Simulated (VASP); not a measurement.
# Li (Im-3m) in VASP: notebook, part 2 of 2

VASP 6.6.1. The steps go on from the part before.

**3. Single point, PBE**

This run uses another cell than the first one, of 21.61 Å³/atom, 1.135 times its volume.

File INCAR:

```
PREC = Accurate
ENCUT = 520
EDIFF = 1E-6
ISMEAR = 0
SIGMA = 0.024
LREAL = False
LASPH = True
NELM = 60
ALGO = Normal
ISIF = 2
LWAVE = False
LCHARG = False
GGA = PE
NBANDS = 8
```

File KPOINTS:

```
regular mesh
0
Gamma
  11 11 11
```

File POSCAR:

```
Li
1.0
   -1.7546500000      1.7546500000      1.7546500000
    1.7546500000     -1.7546500000      1.7546500000
    1.7546500000      1.7546500000     -1.7546500000
Li
1
Direct
    0.0000000000      0.0000000000      0.0000000000
```

Potentials or basis: VASP PAW PBE potentials, release 64 (Li_sv).

Started as:

```bash
$ cat potpaw_PBE.64/Li_sv/POTCAR > POTCAR
$ mpirun -np 1 vasp_std > vasp.out
```

OUTCAR:

```text
PREC = Accurate
   ENCUT = 520
   EDIFF = 1E-6
   ISMEAR = 0
   LREAL = False
   LASPH = True
   NELM = 60
   ISIF = 2
   GGA = PE

 ion  position               nearest neighbor table
   1  0.000  0.000  0.000-

  LATTYP: Found a body centered cubic cell.
 ALAT       =     3.5093000000

  Lattice vectors:

 A1 = (  -1.7546500000,   1.7546500000,   1.7546500000)
 A2 = (   1.7546500000,  -1.7546500000,   1.7546500000)
 A3 = (   1.7546500000,   1.7546500000,  -1.7546500000)

Analysis of symmetry for initial positions (statically):
=====================================================================
 Subroutine PRICEL returns:
 Original cell was already a primitive cell.

 Routine SETGRP: Setting up the symmetry group for a
 body centered cubic supercell.

 Subroutine GETGRP returns: Found 48 space group operations
 (whereof 48 operations were pure point group operations)
 out of a pool of 48 trial point group operations.

The static configuration has the point symmetry O_h .

Analysis of symmetry for dynamics (positions and initial velocities):
=====================================================================
 Subroutine PRICEL returns:
 Original cell was already a primitive cell.

 Routine SETGRP: Setting up the symmetry group for a
 body centered cubic supercell.

 Subroutine GETGRP returns: Found 48 space group operations
 (whereof 48 operations were pure point group operations)
 out of a pool of 48 trial point group operations.

The dynamic configuration has the point symmetry O_h .

 Subroutine INISYM returns: Found 48 space group operations
 (whereof 48 operations are pure point group operations),
 and found     1 'primitive' translations

----------------------------------------------------------------------------------------

                                     Primitive cell

  volume of cell :      21.6088

  direct lattice vectors                    reciprocal lattice vectors
[... 101 lines left out ...]
   EFERMI_NEDOS =   21; number of points for ismear=-14 and -15
   IALGO  =     38    algorithm
   IMIX   =      4    mixing-type and parameters
     AMIX     =   0.40;   BMIX     =  1.00
     AMIX_MAG =   1.60;   BMIX_MAG =  1.00
  volume/ion in A,a.u.               =      21.61       145.82
  Fermi-wavevector in a.u.,A,eV,Ry     =   0.847692  1.601906  9.776898  0.718582
  Thomas-Fermi vector in A             =   1.963238
   LORBIT       =      0    0 simple, 1 ext, 2 COOP (PROOUT), +10 PAW based schemes
   GGA     = PE    functional components
   LHFCALC =     F    Hartree Fock is set to
   AEXX    =    0.0000 exact exchange contribution
   IVDW    =     0    specifies the selected vdW correction
   LEPSILON=     F    determine dielectric tensor
   LRPA    =     F    only Hartree local field effects (RPA)
 non-spin polarized calculation
 Gauss-broadening in eV      SIGMA  =   0.02
  energy-cutoff  :      520.00
  volume of cell :       21.61
 maximum number of plane-waves:       603
   NGX = 11   NGY = 11   NGZ = 11

 number of electron       2.9999991 magnetization

 Free energy of the ion-electron system (eV)
  ---------------------------------------------------
  ext. energy  EPLUGINS =         0.00000000
  ---------------------------------------------------
  free energy    TOTEN  =        -1.90414179 eV

  energy without entropy =       -1.90376021  energy(sigma->0) =       -1.90395100

 E-fermi :   0.4431     XC(G=0):  -6.8904

 val. band max:        0.4293921208   @ k =  -0.3636   0.4545   0.0909
 cond. band min:       0.4717392558   @ k =   0.4545   0.0000   0.0000
 fundamental gap:      0.0423471350
 Fermi energy:         0.4431144650

 k-point     1 :       0.0000    0.0000    0.0000
  band No.  band energies     occupation
      1     -46.1862      2.00000
      2      -3.0245      2.00000
      3      14.4012      0.00000
      4      14.4012      0.00000
      5      14.4012      0.00000
      6      19.0435      0.00000
      7      19.0436      0.00000
      8      19.0436      0.00000
[... 243 lines left out ...]
 k-point    24 :       0.3636    0.1818    0.0909
  band No.  band energies     occupation
      1     -46.1703      2.00000
      2       1.6553      0.00000
      3       3.5771      0.00000
      4       6.9156      0.00000
      5       9.2889      0.00000
      6      19.1041      0.00000
      7      20.0110      0.00000
      8      23.2689      0.00000

 [... further k-points ...]
[... 5 lines left out ...]
  --------------------------------------------------------------------------------------
  -------------------------------------------------------------------------------------
  Total       -0.1160247     -0.1160247     -0.1160247     -0.0000000     -0.0000000     -0.0000000
  in kB       -8.6025929     -8.6025929     -8.6025929     -0.0000000     -0.0000000     -0.0000000
  external PRESSURE =      -8.6025929 kB  Pullay stress =       0.0000000 kB

 VOLUME and BASIS-vectors are now :
 -----------------------------------------------------------------------------
  energy-cutoff  :      520.00
  volume of cell :       21.61
      direct lattice vectors                 reciprocal lattice vectors
    -1.754650000  1.754650000  1.754650000     0.000000000  0.284957114  0.284957114
     1.754650000 -1.754650000  1.754650000     0.284957114  0.000000000  0.284957114
     1.754650000  1.754650000 -1.754650000     0.284957114  0.284957114  0.000000000

 POSITION                                       TOTAL-FORCE (eV/Angst)
 -----------------------------------------------------------------------------------
      0.00000      0.00000      0.00000        -0.000000     -0.000000      0.000000
 -----------------------------------------------------------------------------------
    total drift:                                0.000000      0.000000     -0.000000

  FREE ENERGIE OF THE ION-ELECTRON SYSTEM (eV)
  ---------------------------------------------------
  free  energy   TOTEN  =        -1.9041417912 eV

  energy  without entropy=       -1.9037602121  energy(sigma->0) =       -1.90395100
```

It took 8.3 s on 1 thread of Intel Xeon 8259CL, shared host; peak memory 0.13 GiB.

What came out:

- Free energy: -1.9041 eV
- Band gap on the k mesh: none (metal or under the smearing width)

Caveat: the cutoff is under 1.25 times the usual one of these potentials, so pressure, stress and relaxed cells hold a basis-set (Pulay) error.

**4. Single point, PBE**

This run uses another cell than the first one, of 21.61 Å³/atom, 1.135 times its volume.

File INCAR:

```
SYSTEM = Li
ALGO = Normal
EDIFF = 1E-7
ENCUT = 520
GGA = PE
ISIF = 2
ISMEAR = 0
LASPH = .True.
LCHARG = .False.
LREAL = .False.
LWAVE = .False.
NBANDS = 8
NELM = 80
PREC = Accurate
SIGMA = 0.027000000000000003
```

File KPOINTS:

```
k-points
0
Gamma
  11 11 11
  0 0 0
```

POSCAR is that of step 3.

Started as:

```bash
$ cat potpaw_PBE.64/Li_sv/POTCAR > POTCAR
$ mpirun -np 1 vasp_std > vasp.out
```

Run time: 11 s. Hardware: 1 thread of Intel Xeon 8259CL, shared host; peak memory 0.13 GiB.

The run converged. Its results:

| Quantity | Value |
| --- | --- |
| Free energy | -1.9042 eV |
| Band gap on the k mesh | none (metal or under the smearing width) |

Levels at points of the mesh, in eV from the Fermi level:
| k point | band 1 | band 2 | band 3 | band 4 |
| --- | --- | --- | --- | --- |
| (0.00, 0.00, 0.00) | -46.63 | -3.47 | 13.96 | 13.96 |

Caveat: the cutoff is under 1.25 times the usual one of these potentials, so pressure, stress and relaxed cells hold a basis-set (Pulay) error.

**5. Single point, revPBE**

This run uses another cell than the first one, of 21.61 Å³/atom, 1.135 times its volume.

File INCAR:

```
SYSTEM = Li
  PREC = Accurate
  ENCUT = 520
  EDIFF = 1E-6
  ISMEAR = -1
  SIGMA = 0.05
  LREAL = .False.
  LASPH = .True.
  NELM = 100
  ALGO = Normal
  ISIF = 2
  LWAVE = .False.
  LCHARG = .False.
  GGA = RE
  NBANDS = 8
```

File KPOINTS:

```
regular mesh
0
Gamma
  11 11 11
  0 0 0
```

POSCAR is that of step 4.

Started as:

```bash
$ cat potpaw_PBE.64/Li_sv/POTCAR > POTCAR
$ mpirun -np 1 vasp_std > vasp.out
```

It took 12 s on 1 thread of Intel Xeon 8259CL, shared host; peak memory 0.13 GiB.

Results (log left out):

```yaml
Free_energy: -1.8135 eV
Band_gap_on_the_k_mesh: none (metal or under the smearing width)
```

Levels at points of the mesh, in eV from the Fermi level:
```csv
k point,band 1,band 2,band 3,band 4,band 5
"(0.00, 0.00, 0.00)",-46.81,-3.52,14.15,14.15,14.15
```

Caveat: the cutoff is under 1.25 times the usual one of these potentials, so pressure, stress and relaxed cells hold a basis-set (Pulay) error; the PAW data sets were made with another functional, which shifts forces and pressure a little.

**6. The runs side by side**

| level | potentials or basis | cell | smearing | gap on the mesh (eV) |
| --- | --- | --- | --- | --- |
| LDA | VASP PAW LDA potentials, release 64 (Li_sv) | Im-3m, 19.03 Å³/atom | fermi-dirac 0.05 eV | none |
| PBE | VASP PAW PBE potentials, release 64 (Li_sv) | Im-3m, 21.61 Å³/atom | gaussian 0.024 eV | none |
| PBE | VASP PAW PBE potentials, release 64 (Li_sv) | Im-3m, 21.61 Å³/atom | gaussian 0.027 eV | none |
| revPBE | VASP PAW PBE potentials, release 64 (Li_sv) | Im-3m, 21.61 Å³/atom | fermi-dirac 0.05 eV | none |

Alike in all rows: task single point; no spin polarisation; k mesh 11 × 11 × 11; cutoff (eV) 520.

Caveats: the cutoff is under 1.25 times the usual one of these potentials, so pressure, stress and relaxed cells hold a basis-set (Pulay) error; the PAW data sets were made with another functional, which shifts forces and pressure a little (some runs).

Absolute energies hang on the potentials; compare differences alone.
